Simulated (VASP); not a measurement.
# EuGa3Cu (I4mm) in VASP: single point with PBEsol

Aim: the single point of EuGa3Cu with PBEsol.

All numbers are computed with VASP 6.6.1; they aren't measurements. Logs are shortened: lines on timing, memory, paths and dates and some standing lists are left out, and cuts for length are marked.

### 1 The cell of the first run

Symmetry: I4mm, No. 107, tetragonal system. The conventional cell has a = 4.177 Å, b = 4.177 Å, c = 10.429 Å, α = 90.00°, β = 90.00°, γ = 90.00°. Within 4.2 Å of Eu (site symmetry 4mm) lie 13 Ga at 3.13 to 4.18 Å and 5 Cu at 3.24 to 3.88 Å and 4 Eu at 4.18 Å. Within 3.4 Å of Ga (site symmetry 2mm) lie 2 Cu at 2.43 Å and 6 Ga at 2.63 to 2.95 Å and 4 Eu at 3.32 to 3.36 Å. Ga (site symmetry 4mm) has 1 Cu at 2.36 Å and 4 Ga at 2.63 Å and 4 Eu at 3.13 Å within 3.2 Å. Within 3.1 Å of Cu (site symmetry 4mm) lie 5 Ga at 2.36 to 2.43 Å.

### 2 Single point, PBEsol, collinear spin, ferromagnetic start

The input, INCAR:

```
PREC     = Accurate       # precision mode
ENCUT    = 600            # plane-wave cutoff, eV
EDIFF    = 1E-6           # SCF threshold, eV
ISMEAR   = 0              # smearing method
SIGMA    = 0.05           # smearing width, eV
LREAL    = False          # projectors in reciprocal space
LASPH    = True           # aspherical terms in the spheres
NELM     = 200            # most SCF steps
ALGO     = Normal         # electronic algorithm
ISIF     = 2              # what is computed and relaxed
LWAVE    = False          # write WAVECAR
LCHARG   = False          # write CHGCAR
ISPIN    = 2              # spin polarisation
MAGMOM   = 7.3 0 0 0 0    # initial moments
LORBIT   = 11             # projections on sites
LMAXMIX  = 6              # l up to which the mixer works
GGA      = PS             # functional
NBANDS   = 46             # bands
GGA_COMPAT= False        
KPAR     = 4
```

The input, KPOINTS:

```
Automatic mesh
0
Gamma
  10 10 10
```

The input, POSCAR:

```
EuGa3Cu
1.0
   -2.0882532694      2.0882532694      5.2142774889
    2.0882532694     -2.0882532694      5.2142774889
    2.0882532694      2.0882532694     -5.2142774889
Eu Ga Cu
1 3 1
Direct
    0.1397846440      0.1397846440      0.0000000000
    0.8925555565      0.3925555565      0.5000000000
    0.3925555565      0.8925555565      0.5000000000
    0.7389099919      0.7389099919      0.0000000000
    0.5121942511      0.5121942511      0.0000000000
```

Potentials or basis: VASP PAW PBE potentials, release 64 (Eu, Ga_d, Cu).

On the command line:

```sh
cat potpaw_PBE.64/Eu/POTCAR potpaw_PBE.64/Ga_d/POTCAR potpaw_PBE.64/Cu/POTCAR > POTCAR
mpirun -np 4 vasp_std > vasp.out
```

OUTCAR:

```text
PREC = Accurate
   ENCUT = 600
   EDIFF = 1E-6
   ISMEAR = 0
   LREAL = False
   LASPH = True
   NELM = 200
   ISIF = 2
   ISPIN = 2
   LORBIT = 11
   GGA = PS

 ion  position               nearest neighbor table
   1  0.140  0.140  0.000-   4 3.13   4 3.13   4 3.13   4 3.13
   2  0.893  0.393  0.500-   5 2.43   5 2.43   4 2.63   4 2.63
   3  0.393  0.893  0.500-   5 2.43   5 2.43   4 2.63   4 2.63
   4  0.739  0.739  0.000-   5 2.36   2 2.63   3 2.63   2 2.63   3 2.63   1 3.13   1 3.13   1 3.13
                             1 3.13
   5  0.512  0.512  0.000-   4 2.36   3 2.43   2 2.43   3 2.43   2 2.43

  LATTYP: Found a body centered tetragonal cell.
 ALAT       =     4.1765065388
 C/A-ratio  =     2.4969564589

  Lattice vectors:

 A1 = (  -2.0882532694,   2.0882532694,   5.2142774889)
 A2 = (   2.0882532694,  -2.0882532694,   5.2142774889)
 A3 = (   2.0882532694,   2.0882532694,  -5.2142774889)

Analysis of symmetry for initial positions (statically):
=====================================================================
 Subroutine PRICEL returns:
 Original cell was already a primitive cell.

 Routine SETGRP: Setting up the symmetry group for a
 body centered tetragonal supercell.

 Subroutine GETGRP returns: Found  8 space group operations
 (whereof  8 operations were pure point group operations)
 out of a pool of 16 trial point group operations.

The static configuration has the point symmetry C_4v.

Analysis of symmetry for dynamics (positions and initial velocities):
=====================================================================
 Subroutine PRICEL returns:
 Original cell was already a primitive cell.

 Routine SETGRP: Setting up the symmetry group for a
 body centered tetragonal supercell.

 Subroutine GETGRP returns: Found  8 space group operations
 (whereof  8 operations were pure point group operations)
 out of a pool of 16 trial point group operations.

The dynamic configuration has the point symmetry C_4v.

Analysis of structural, dynamic, and magnetic symmetry:
=====================================================================
 Subroutine PRICEL returns:
 Original cell was already a primitive cell.

 Routine SETGRP: Setting up the symmetry group for a
 body centered tetragonal supercell.

 Subroutine GETGRP returns: Found  8 space group operations
 (whereof  8 operations were pure point group operations)
 out of a pool of 16 trial point group operations.

The overall configuration has the point symmetry C_4v.

 Subroutine INISYM returns: Found  8 space group operations
 (whereof  8 operations are pure point group operations),
 and found     1 'primitive' translations

----------------------------------------------------------------------------------------

                                     Primitive cell

  volume of cell :      90.9537

  direct lattice vectors                    reciprocal lattice vectors
    -2.088253269  2.088253269  5.214277489     0.000000000  0.239434559  0.095890562
     2.088253269 -2.088253269  5.214277489     0.239434559  0.000000000  0.095890562
     2.088253269  2.088253269 -5.214277489     0.239434559  0.239434559  0.000000000

  length of vectors
     5.992519768  5.992519768  5.992519768     0.257922290  0.257922290  0.338611600

  position of ions in fractional coordinates (direct lattice)
     0.139784644  0.139784644  0.000000000
     0.892555556  0.392555556  0.500000000
     0.392555556  0.892555556  0.500000000
     0.738909992  0.738909992  0.000000000
     0.512194251  0.512194251  0.000000000

  ion indices of the primitive-cell ions
   primitive index   ion index
                 1           1
                 2           2
                 3           3
                 4           4
                 5           5

----------------------------------------------------------------------------------------

 KPOINTS: Automatic mesh

Automatic generation of k-mesh.
 Grid dimensions read from file:
 generate k-points for:   10   10   10

 Generating k-lattice:

  Cartesian coordinates                     Fractional coordinates (reciprocal lattice)
     0.000000000  0.023943456  0.009589056     0.100000000  0.000000000  0.000000000
     0.023943456  0.000000000  0.009589056     0.000000000  0.100000000  0.000000000
     0.023943456  0.023943456  0.000000000     0.000000000  0.000000000  0.100000000

  Length of vectors
     0.025792229  0.025792229  0.033861160

  Shift w.r.t. Gamma in fractional coordinates (k-lattice)
     0.000000000  0.000000000  0.000000000

 Subroutine IBZKPT returns following result:
 ===========================================

 Found    102 irreducible k-points:

 Following reciprocal coordinates:
            Coordinates               Weight
  0.000000  0.000000  0.000000      1.000000
  0.100000  0.000000 -0.000000      8.000000
  0.200000  0.000000 -0.000000      8.000000
  0.300000  0.000000 -0.000000      8.000000
  0.400000  0.000000 -0.000000      8.000000
  0.500000  0.000000 -0.000000      4.000000
[... 16 lines left out ...]
  0.300000  0.300000 -0.000000      8.000000
  0.400000  0.300000 -0.000000     16.000000
 [... further k-points ...]
   k-points           NKPTS =    102   k-points in BZ     NKDIM =    102   number of bands    NBANDS=     46
   number of dos      NEDOS =    301   number of ions     NIONS =      5
   total plane-waves  NPLWV = 110592
   dimension x,y,z NGX =    48 NGY =   48 NGZ =   48
   dimension x,y,z NGXF=    96 NGYF=   96 NGZF=   96
   ions per type =               1   3   1
   NGX,Y,Z   is equivalent  to a cutoff of  13.32, 13.32, 13.32 a.u.
   NGXF,Y,Z  is equivalent  to a cutoff of  26.63, 26.63, 26.63 a.u.
 SYSTEM =  unknown system
   PREC   = accura    normal or accurate (medium, high low for compatibility)
   ISTART =      0    job   : 0-new  1-cont  2-samecut
   ICHARG =      2    charge: 1-file 2-atom 10-const
   ISPIN  =      2    spin polarized calculation?
   LNONCOLLINEAR =      F non collinear calculations
   LSORBIT =      F    spin-orbit coupling
   LASPH  =      T    aspherical Exc in radial PAW
   ENCUT  =  600.0 eV  44.10 Ry    6.64 a.u.  11.97 11.97 11.97*2*pi/ulx,y,z
   NELM   =    200;   NELMIN=  2; NELMDL= -5     # of ELM steps
   EDIFF  = 0.1E-05   stopping-criterion for ELM
   LREAL  =      F    real-space projection
   EDIFFG = 0.1E-04   stopping-criterion for IOM
   NSW    =      0    number of steps for IOM
   IBRION =     -1    ionic relax: 0-MD 1-quasi-New 2-CG
   NFREE  =      0    steps in history (QN), initial steepest desc. (CG)
   ISIF   =      2    stress and relaxation
   ISYM   =      2    0-nonsym 1-usesym 2-fastsym
   POTIM  = 0.5000    time-step for ionic-motion
   TEBEG  =    0.0;   TEEND  =   0.0 temperature during run
   PSTRESS=    0.0 pullay stress
   NELECT =      67.0000    total number of electrons
   NUPDOWN=      -1.0000    fix difference up-down
   EMIN   =  10.00;   EMAX   =-10.00  energy-range for DOS
   EFERMI =   0.00;   METHOD = LEGACY
   ISMEAR =     0;   SIGMA  =   0.05  broadening in eV -4-tet -1-fermi 0-gaus
   EFERMI_NEDOS =   21; number of points for ismear=-14 and -15
   IALGO  =     38    algorithm
   IMIX   =      4    mixing-type and parameters
     AMIX     =   0.40;   BMIX     =  1.00
     AMIX_MAG =   1.60;   BMIX_MAG =  1.00
  volume/ion in A,a.u.               =      18.19       122.76
  Fermi-wavevector in a.u.,A,eV,Ry     =   1.478517  2.793992 29.742499  2.186012
  Thomas-Fermi vector in A             =   2.592788
   LORBIT       =     11    0 simple, 1 ext, 2 COOP (PROOUT), +10 PAW based schemes
   GGA     = PS    functional components
   LHFCALC =     F    Hartree Fock is set to
   AEXX    =    0.0000 exact exchange contribution
   IVDW    =     0    specifies the selected vdW correction
   LEPSILON=     F    determine dielectric tensor
   LRPA    =     F    only Hartree local field effects (RPA)
 spin polarized calculation
 Gauss-broadening in eV      SIGMA  =   0.05
  energy-cutoff  :      600.00
  volume of cell :       90.95
 maximum number of plane-waves:      3076
   NGX = 23   NGY = 23   NGZ = 23

 number of electron      67.0000003 magnetization       6.8410585

 Free energy of the ion-electron system (eV)
  ---------------------------------------------------
  ext. energy  EPLUGINS =         0.00000000
  ---------------------------------------------------
  free energy    TOTEN  =       -28.52624485 eV

  energy without entropy =      -28.52221129  energy(sigma->0) =      -28.52422807

 E-fermi :   5.3973     XC(G=0): -11.5202

 val. band max:        5.3920237020   @ k =   0.5000   0.2000  -0.0000
 cond. band min:       5.4016413513   @ k =  -0.4000   0.4000   0.2000
 fundamental gap:      0.0096176493
 Fermi energy:         5.3973130335

 spin component 1

 k-point     1 :       0.0000    0.0000    0.0000
  band No.  band energies     occupation
      1     -35.6811      1.00000
      2     -14.5000      1.00000
      3     -14.3563      1.00000
      4     -14.3563      1.00000
      5      -9.4573      1.00000
      6      -9.4382      1.00000
[... 37 lines left out ...]
     44      10.6263      0.00000
     45      10.6263      0.00000

 k-point     2 :       0.1000    0.0000   -0.0000
  band No.  band energies     occupation
      1     -35.6806      1.00000
      2     -14.4987      1.00000
      3     -14.3720      1.00000
      4     -14.3553      1.00000
      5      -9.4498      1.00000
      6      -9.4356      1.00000
[... 1048 lines left out ...]
 k-point    24 :       0.4000    0.3000   -0.0000
  band No.  band energies     occupation
      1     -35.6737      1.00000
      2     -14.4835      1.00000
      3     -14.4774      1.00000
      4     -14.4402      1.00000
      5      -9.4112      1.00000
      6      -9.3733      1.00000
[... 37 lines left out ...]
     44      11.3295      0.00000
     45      11.9097      0.00000

 [... further k-points ...]

 spin component 2

 k-point     1 :       0.0000    0.0000    0.0000
  band No.  band energies     occupation
      1     -32.6848      1.00000
      2     -12.3561      1.00000
      3     -12.1810      1.00000
      4     -12.1810      1.00000
      5      -9.4590      1.00000
      6      -9.4354      1.00000
[... 37 lines left out ...]
     44      11.4694      0.00000
     45      11.4694      0.00000

 k-point     2 :       0.1000    0.0000   -0.0000
  band No.  band energies     occupation
      1     -32.6842      1.00000
      2     -12.3544      1.00000
      3     -12.2033      1.00000
      4     -12.1800      1.00000
      5      -9.4513      1.00000
      6      -9.4334      1.00000
[... 1048 lines left out ...]
 k-point    24 :       0.4000    0.3000   -0.0000
  band No.  band energies     occupation
      1     -32.6747      1.00000
      2     -12.3539      1.00000
      3     -12.3273      1.00000
      4     -12.2952      1.00000
      5      -9.4127      1.00000
      6      -9.3747      1.00000
[... 37 lines left out ...]
     44      12.0091      0.00000
     45      12.5839      0.00000

 [... further k-points ...]

 [bands above 45 left out]

------------------------ aborting loop because EDIFF is reached ----------------------------------------

  FORCE on cell =-STRESS in cart. coord.  units (eV):
  Direction    XX          YY          ZZ          XY          YZ          ZX
  --------------------------------------------------------------------------------------
  -------------------------------------------------------------------------------------
  Total        0.0512877      0.0512877      0.0719754      0.0000000     -0.0000000      0.0000000
  in kB        0.9034491      0.9034491      1.2678678      0.0000000     -0.0000000      0.0000000
  external PRESSURE =       1.0249220 kB  Pullay stress =       0.0000000 kB

 VOLUME and BASIS-vectors are now :
 -----------------------------------------------------------------------------
  energy-cutoff  :      600.00
  volume of cell :       90.95
      direct lattice vectors                 reciprocal lattice vectors
    -2.088253269  2.088253269  5.214277489     0.000000000  0.239434559  0.095890562
     2.088253269 -2.088253269  5.214277489     0.239434559  0.000000000  0.095890562
     2.088253269  2.088253269 -5.214277489     0.239434559  0.239434559  0.000000000

 POSITION                                       TOTAL-FORCE (eV/Angst)
 -----------------------------------------------------------------------------------
      0.00000      0.00000      1.45775         0.000000      0.000000      0.000122
      0.00000      2.08825      4.09379         0.000000     -0.000000     -0.011322
      2.08825      0.00000      4.09379        -0.000000      0.000000     -0.011322
      0.00000      0.00000      7.70576         0.000000      0.000000      0.005333
      0.00000      0.00000      5.34145        -0.000000     -0.000000      0.017188
 -----------------------------------------------------------------------------------
    total drift:                               -0.000000     -0.000000     -0.000805

  FREE ENERGIE OF THE ION-ELECTRON SYSTEM (eV)
  ---------------------------------------------------
  free  energy   TOTEN  =       -28.5262448522 eV

  energy  without entropy=      -28.5222112873  energy(sigma->0) =      -28.52422807

 total charge

# of ion       s       p       d       f       tot
--------------------------------------------------
    1        2.032   5.707   0.420   6.531  14.690
    2        0.920   0.785   9.969   0.000  11.673
    3        0.920   0.785   9.969   0.000  11.673
    4        0.953   0.836   9.961   0.000  11.750
    5        0.499   0.455   9.136   0.000  10.091
--------------------------------------------------
tot          5.324   8.568  39.455   6.531  59.878

 magnetization (x)

# of ion       s       p       d       f       tot
--------------------------------------------------
    1       -0.010  -0.096   0.086   6.499   6.479
    2       -0.008   0.001   0.002   0.000  -0.005
    3       -0.008   0.001   0.002   0.000  -0.005
    4       -0.011  -0.005   0.004   0.000  -0.011
    5       -0.007   0.004   0.004   0.000   0.001
--------------------------------------------------
tot         -0.043  -0.094   0.097   6.499   6.459
```

Wall time 15 min (4 MPI ranks of AMD EPYC 9R45 (Zen 5), shared host); peak memory 1.1 GiB.

What came out:

```
Free energy                                           : -28.5262 eV
Pressure                                              : 0.1 GPa
Largest force                                         : 0.017 eV/Å
Net moment                                            : 6.84 μB per cell
Site moments                                          : Eu +6.48; Ga -0.01; Cu +0.00 μB
Valence electrons inside the program's atomic spheres : Eu 14.69; Ga 11.67, 11.75 (each value once); Cu 10.09
```

Forces in eV/Å, atoms in the order of the input:
```
Eu   0.000  0.000  0.000
Ga   0.000  0.000 -0.011
Ga   0.000  0.000 -0.011
Ga   0.000  0.000  0.005
Cu   0.000  0.000  0.017
```

Caveat: the PAW data sets were made with another functional, which shifts forces and pressure a little; spin-orbit coupling is left out, which moves the levels of the heavy elements; semilocal functionals describe open f shells poorly, which spoils levels, moments and volumes.
